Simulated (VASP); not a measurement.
# Si (Fmmm) in VASP: single point with LDA

Aim: the single point of Si with LDA.

Program: VASP 6.6.1. These are calculated values, not measurements. Logs are shortened: lines on timing, memory, paths and dates and some standing lists are left out, and cuts for length are marked.

## Step 1: The cell of the first run

The structure is orthorhombic, space group Fmmm (No. 69). Conventional cell: a = 4.845 Å, b = 5.320 Å, c = 9.286 Å, α = 90.00°, β = 90.00°, γ = 90.00°. Si (site symmetry mm2) has 12 Si at 2.48 to 3.39 Å within 3.4 Å. Si (site symmetry m2m) has 8 Si at 2.42 to 2.90 Å within 3.2 Å.

## Step 2: Single point, LDA

Input file INCAR:

```
SYSTEM = Si
PREC = Accurate
ENCUT = 520
EDIFF = 1E-6
ISMEAR = -1
SIGMA = 0.05
LREAL = .False.
LASPH = .True.
NELM = 100
ALGO = Normal
ISIF = 2
LWAVE = .False.
LCHARG = .False.
GGA = CA
NBANDS = 16
```

Input file KPOINTS:

```
Automatic mesh
0
Gamma
  8 8 8
  0 0 0
```

Input file POSCAR:

```
Si
1.0
    0.0000000000      2.6598984800      4.6432435421
    2.4222677723      0.0000000000      4.6432435421
    2.4222677723      2.6598984800      0.0000000000
Si
4
Direct
    0.2202307000      0.2202307000      0.7797693000
    0.7797693000      0.7797693000      0.2202307000
    0.2726057200      0.7273942800      0.2726057200
    0.7273942800      0.2726057200      0.7273942800
```

Potentials or basis: VASP PAW LDA potentials, release 64 (Si).

Run with:

```console
$ cat potpaw_LDA.64/Si/POTCAR > POTCAR
$ mpirun -np 1 vasp_std > vasp.out
```

OUTCAR:

```text
SYSTEM = Si
   PREC = Accurate
   ENCUT = 520
   EDIFF = 1E-6
   ISMEAR = -1
   LREAL = .False.
   LASPH = .True.
   NELM = 100
   ISIF = 2
   GGA = CA

 ion  position               nearest neighbor table
   1  0.220  0.220  0.780-   2 2.48   2 2.48   3 2.51   4 2.51   2 2.72   2 2.72   4 2.87   3 2.87

   2  0.780  0.780  0.220-   1 2.48   1 2.48   3 2.51   4 2.51   1 2.72   1 2.72   4 2.87   3 2.87

   3  0.273  0.727  0.273-   4 2.42   4 2.43   4 2.43   2 2.51   1 2.51   1 2.87   2 2.87   4 2.90

   4  0.727  0.273  0.727-   3 2.42   3 2.43   3 2.43   2 2.51   1 2.51   2 2.87   1 2.87   3 2.90

  LATTYP: Found a face centered orthorhombic cell.
 ALAT       =     4.8445355446
 B/A-ratio  =     1.0981025758
 C/A-ratio  =     1.9168993598

  Lattice vectors:

 A1 = (   0.0000000000,   2.6598984800,   4.6432435421)
 A2 = (   2.4222677723,   0.0000000000,   4.6432435421)
 A3 = (   2.4222677723,   2.6598984800,   0.0000000000)

Analysis of symmetry for initial positions (statically):
=====================================================================
 Subroutine PRICEL returns:
 Original cell was already a primitive cell.

 Routine SETGRP: Setting up the symmetry group for a
 face centered orthorhombic supercell.

 Subroutine GETGRP returns: Found  8 space group operations
 (whereof  8 operations were pure point group operations)
 out of a pool of  8 trial point group operations.

The static configuration has the point symmetry D_2h.

Analysis of symmetry for dynamics (positions and initial velocities):
=====================================================================
 Subroutine PRICEL returns:
 Original cell was already a primitive cell.

 Routine SETGRP: Setting up the symmetry group for a
 face centered orthorhombic supercell.

 Subroutine GETGRP returns: Found  8 space group operations
 (whereof  8 operations were pure point group operations)
 out of a pool of  8 trial point group operations.

The dynamic configuration has the point symmetry D_2h.

 Subroutine INISYM returns: Found  8 space group operations
 (whereof  8 operations are pure point group operations),
 and found     1 'primitive' translations

----------------------------------------------------------------------------------------

                                     Primitive cell

  volume of cell :      59.8327

  direct lattice vectors                    reciprocal lattice vectors
     0.000000000  2.659898480  4.643243542    -0.206418137  0.187977099  0.107683346
     2.422267772  0.000000000  4.643243542     0.206418137 -0.187977099  0.107683346
     2.422267772  2.659898480  0.000000000     0.206418137  0.187977099 -0.107683346

  length of vectors
     5.351146654  5.237088099  3.597560435     0.299231582  0.299231582  0.299231582

  position of ions in fractional coordinates (direct lattice)
     0.220230700  0.220230700  0.779769300
     0.779769300  0.779769300  0.220230700
     0.272605720  0.727394280  0.272605720
     0.727394280  0.272605720  0.727394280

  ion indices of the primitive-cell ions
   primitive index   ion index
                 1           1
                 2           2
                 3           3
                 4           4

----------------------------------------------------------------------------------------

 KPOINTS: Automatic mesh

Automatic generation of k-mesh.
 Grid dimensions read from file:
 generate k-points for:    8    8    8

 Generating k-lattice:

  Cartesian coordinates                     Fractional coordinates (reciprocal lattice)
    -0.025802267  0.023497137  0.013460418     0.125000000  0.000000000 -0.000000000
     0.025802267 -0.023497137  0.013460418     0.000000000  0.125000000  0.000000000
     0.025802267  0.023497137 -0.013460418    -0.000000000  0.000000000  0.125000000

  Length of vectors
     0.037403948  0.037403948  0.037403948

  Shift w.r.t. Gamma in fractional coordinates (k-lattice)
     0.000000000  0.000000000  0.000000000

 Subroutine IBZKPT returns following result:
 ===========================================

 Found     95 irreducible k-points:

 Following reciprocal coordinates:
            Coordinates               Weight
  0.000000  0.000000  0.000000      1.000000
  0.125000 -0.000000 -0.000000      8.000000
  0.250000 -0.000000 -0.000000      8.000000
  0.375000 -0.000000 -0.000000      8.000000
  0.500000 -0.000000 -0.000000      4.000000
  0.125000  0.125000  0.000000      2.000000
[... 16 lines left out ...]
  0.250000 -0.000000  0.125000      8.000000
  0.375000 -0.000000  0.125000      8.000000
 [... further k-points ...]
   k-points           NKPTS =     95   k-points in BZ     NKDIM =     95   number of bands    NBANDS=     16
   number of dos      NEDOS =    301   number of ions     NIONS =      4
   total plane-waves  NPLWV =  44800
   dimension x,y,z NGX =    40 NGY =   40 NGZ =   28
   dimension x,y,z NGXF=    80 NGYF=   80 NGZF=   56
   ions per type =               4
   NGX,Y,Z   is equivalent  to a cutoff of  12.43, 12.70, 12.94 a.u.
   NGXF,Y,Z  is equivalent  to a cutoff of  24.85, 25.40, 25.88 a.u.
 SYSTEM =  Si
   PREC   = accura    normal or accurate (medium, high low for compatibility)
   ISTART =      0    job   : 0-new  1-cont  2-samecut
   ICHARG =      2    charge: 1-file 2-atom 10-const
   ISPIN  =      1    spin polarized calculation?
   LNONCOLLINEAR =      F non collinear calculations
   LSORBIT =      F    spin-orbit coupling
   LASPH  =      T    aspherical Exc in radial PAW
   ENCUT  =  520.0 eV  38.22 Ry    6.18 a.u.   9.95  9.74  6.69*2*pi/ulx,y,z
   NELM   =    100;   NELMIN=  2; NELMDL= -5     # of ELM steps
   EDIFF  = 0.1E-05   stopping-criterion for ELM
   LREAL  =      F    real-space projection
   EDIFFG = 0.1E-04   stopping-criterion for IOM
   NSW    =      0    number of steps for IOM
   IBRION =     -1    ionic relax: 0-MD 1-quasi-New 2-CG
   NFREE  =      0    steps in history (QN), initial steepest desc. (CG)
   ISIF   =      2    stress and relaxation
   ISYM   =      2    0-nonsym 1-usesym 2-fastsym
   POTIM  = 0.5000    time-step for ionic-motion
   TEBEG  =    0.0;   TEEND  =   0.0 temperature during run
   PSTRESS=    0.0 pullay stress
   NELECT =      16.0000    total number of electrons
   NUPDOWN=      -1.0000    fix difference up-down
   EMIN   =  10.00;   EMAX   =-10.00  energy-range for DOS
   EFERMI =   0.00;   METHOD = LEGACY
   ISMEAR =    -1;   SIGMA  =   0.05  broadening in eV -4-tet -1-fermi 0-gaus
   EFERMI_NEDOS =   21; number of points for ismear=-14 and -15
   IALGO  =     38    algorithm
   IMIX   =      4    mixing-type and parameters
     AMIX     =   0.40;   BMIX     =  1.00
     AMIX_MAG =   1.60;   BMIX_MAG =  1.00
  volume/ion in A,a.u.               =      14.96       100.94
  Fermi-wavevector in a.u.,A,eV,Ry     =   1.054715  1.993123 15.135454  1.112424
  Thomas-Fermi vector in A             =   2.189886
   LORBIT       =      0    0 simple, 1 ext, 2 COOP (PROOUT), +10 PAW based schemes
   GGA     = CA    functional components
   LHFCALC =     F    Hartree Fock is set to
   AEXX    =    0.0000 exact exchange contribution
   IVDW    =     0    specifies the selected vdW correction
   LEPSILON=     F    determine dielectric tensor
   LRPA    =     F    only Hartree local field effects (RPA)
 non-spin polarized calculation
  energy-cutoff  :      520.00
  volume of cell :       59.83
 maximum number of plane-waves:      1630
   NGX = 19   NGY = 19   NGZ = 13

 number of electron      16.0000000 magnetization

 Free energy of the ion-electron system (eV)
  ---------------------------------------------------
  ext. energy  EPLUGINS =         0.00000000
  ---------------------------------------------------
  free energy    TOTEN  =       -22.96162607 eV

  energy without entropy =      -22.94883412  energy(sigma->0) =      -22.95523009

 E-fermi :   9.3205     XC(G=0): -11.0620

 val. band max:        9.3175151128   @ k =   0.2500   0.2500   0.0000
 cond. band min:       9.3410618311   @ k =   0.5000   0.5000   0.0000
 fundamental gap:      0.0235467183
 Fermi energy:         9.3204673337

 k-point     1 :       0.0000    0.0000    0.0000
  band No.  band energies     occupation
      1      -4.5172      2.00000
      2       1.5736      2.00000
      3       2.5335      2.00000
      4       6.6287      2.00000
      5       7.0721      2.00000
      6       7.0871      2.00000
[... 8 lines left out ...]
     15      17.7151      0.00000
     16      17.8578      0.00000

 k-point     2 :       0.1250   -0.0000   -0.0000
  band No.  band energies     occupation
      1      -4.3170      2.00000
      2       1.3130      2.00000
      3       3.1470      2.00000
      4       4.8759      2.00000
      5       5.7179      2.00000
      6       6.9013      2.00000
[... 8 lines left out ...]
     15      17.1740      0.00000
     16      17.8396      0.00000

 k-point     3 :       0.2500   -0.0000   -0.0000
  band No.  band energies     occupation
      1      -3.7180      2.00000
      2       1.1459      2.00000
      3       2.4707      2.00000
      4       4.0719      2.00000
      5       4.5708      2.00000
      6       7.0885      2.00000
[... 8 lines left out ...]
     15      16.0375      0.00000
     16      17.3263      0.00000

 k-point     4 :       0.3750   -0.0000   -0.0000
  band No.  band energies     occupation
      1      -2.7258      2.00000
      2       0.4004      2.00000
      3       1.3118      2.00000
      4       2.8697      2.00000
      5       6.1396      2.00000
      6       7.4609      2.00000
[... 8 lines left out ...]
     15      16.8771      0.00000
     16      17.0707      0.00000
[... 324 lines left out ...]
 k-point    22 :       0.1250    0.0000    0.1250
  band No.  band energies     occupation
      1      -4.1999      2.00000
      2       1.8692      2.00000
      3       2.8141      2.00000
      4       4.9292      2.00000
      5       5.3824      2.00000
      6       6.1439      2.00000
[... 8 lines left out ...]
     15      17.5316      0.00000
     16      17.6493      0.00000

 k-point    23 :       0.2500   -0.0000    0.1250
  band No.  band energies     occupation
      1      -3.6839      2.00000
      2       1.8987      2.00000
      3       2.9924      2.00000
      4       3.7186      2.00000
      5       4.1452      2.00000
      6       6.2153      2.00000
[... 8 lines left out ...]
     15      16.0456      0.00000
     16      16.8441      0.00000

 k-point    24 :       0.3750   -0.0000    0.1250
  band No.  band energies     occupation
      1      -2.7732      2.00000
      2       0.9653      2.00000
      3       1.9698      2.00000
      4       2.7165      2.00000
      5       5.3427      2.00000
      6       6.9080      2.00000
[... 8 lines left out ...]
     15      16.4971      0.00000
     16      16.9182      0.00000

 [... further k-points ...]
[... 5 lines left out ...]
  --------------------------------------------------------------------------------------
  -------------------------------------------------------------------------------------
  Total       -0.0846892     -0.0550881     -0.5276588      0.0000000      0.0000000      0.0000000
  in kB       -2.2677759     -1.4751276    -14.1294439      0.0000000      0.0000000      0.0000000
  external PRESSURE =      -5.9574491 kB  Pullay stress =       0.0000000 kB

 VOLUME and BASIS-vectors are now :
 -----------------------------------------------------------------------------
  energy-cutoff  :      520.00
  volume of cell :       59.83
      direct lattice vectors                 reciprocal lattice vectors
     0.000000000  2.659898480  4.643243542    -0.206418137  0.187977099  0.107683346
     2.422267772  0.000000000  4.643243542     0.206418137 -0.187977099  0.107683346
     2.422267772  2.659898480  0.000000000     0.206418137  0.187977099 -0.107683346

 POSITION                                       TOTAL-FORCE (eV/Angst)
 -----------------------------------------------------------------------------------
      2.42227      2.65990      2.04517         0.000000      0.000000      0.078283
      2.42227      2.65990      7.24132         0.000000      0.000000     -0.078283
      2.42227      1.45021      4.64324         0.000000     -0.017110     -0.000000
      2.42227      3.86959      4.64324         0.000000      0.017110     -0.000000
 -----------------------------------------------------------------------------------
    total drift:                               -0.000000      0.000000     -0.000000

  FREE ENERGIE OF THE ION-ELECTRON SYSTEM (eV)
  ---------------------------------------------------
  free  energy   TOTEN  =       -22.9616260658 eV

  energy  without entropy=      -22.9488341180  energy(sigma->0) =      -22.95523009
```

It took 2 min on 1 thread of Intel Xeon 8259CL, shared host; peak memory 0.2 GiB.

Results:

| Item | Value |
| --- | --- |
| Free energy | -22.9616 eV |
| Pressure | -0.6 GPa |
| Largest force | 0.078 eV/Å |
| Band gap on the k mesh | zero (bands 8 and 9 overlap by 3.71 eV) |

Forces on the atoms (eV/Å):
```
Si   0.000  0.000  0.078
Si   0.000  0.000 -0.078
Si   0.000 -0.017  0.000
Si   0.000  0.017  0.000
```
